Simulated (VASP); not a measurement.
LiMg:

```
CELL_PARAMETERS angstrom
3.46935 0.10409 0.05533
0.10409 3.69160 -0.10659
0.11066 -0.21317 6.52296
ATOMIC_POSITIONS crystal
Li 0.99733 0.00114 0.99773
Li 0.01088 0.00948 0.49611
Mg 0.48209 0.49354 0.25321
Mg 0.50970 0.49583 0.75295
```

The cell comes from a database or a generator and needn't be the stable form of this composition.

The cell isn't the ideal one: all atoms moved at random, sigma 0.05 Å a component, cell strained at random, sigma 0.06.

```yaml
Program: VASP 6.6.1
Task: relaxation of cell and atoms
Functional: PBE
Potentials_or_basis: VASP PAW PBE potentials, release 64 (Li_sv, Mg)
Cutoff: 600 eV
k_mesh: 8 × 7 × 4
Occupations: methfessel-paxton, width 0.2 eV
Spin: no spin polarisation
```

At the start: pressure -0.5 GPa; volume 20.84 Å³/atom.

**Question.** How do energy, volume and symmetry change on relaxing?

**Answer.** Over 11 steps the energy falls by 38.6 meV/atom and the volume is 20.10 Å³/atom (-3.6 %); space group P4/mmm (No. 123, to 0.05 Å).

Step by step:
```
step  energy change (eV)  largest force (eV/Å)  pressure (GPa)  volume (Å³)
   1              0.0000                0.1592           -0.53        83.37
   2             -0.0496                0.1523           -0.39        82.51
   3             -0.0861                0.1383           -0.03        81.05
   4             -0.0878                0.1334            0.09        80.66
   5             -0.1114                0.0949            0.05        80.53
   6             -0.1450                0.0452            0.12        80.13
   7             -0.1462                0.0512            0.16        80.00
   8             -0.1532                0.0348            0.01        80.47
   9             -0.1536                0.0305           -0.03        80.59
  10             -0.1542                0.0191            0.00        80.48
  11             -0.1543                0.0089            0.03        80.38
```

Final structure:
```
Li Mg
1.0
     3.45361    0.00480    0.00000
    -0.00541    3.36913    0.00748
     0.00634   -0.01560    6.90809
Li Mg
2 2
Direct
  0.99972 0.99974 0.00004
  0.00002 0.99992 0.50009
  0.49925 0.50012 0.24985
  0.50101 0.50022 0.75002
```

Caveat: the cutoff is under 1.25 times the usual one of these potentials, so pressure, stress and relaxed cells hold a basis-set (Pulay) error.

Time and hardware: the PBE cell relaxation behind this (4 atoms in its input) needed 4.3 min of wall time on one MPI rank of Intel Xeon Platinum 8559C (Emerald Rapids). The command was `mpirun -np 1 vasp_std > vasp.out`. The host was shared with other jobs.
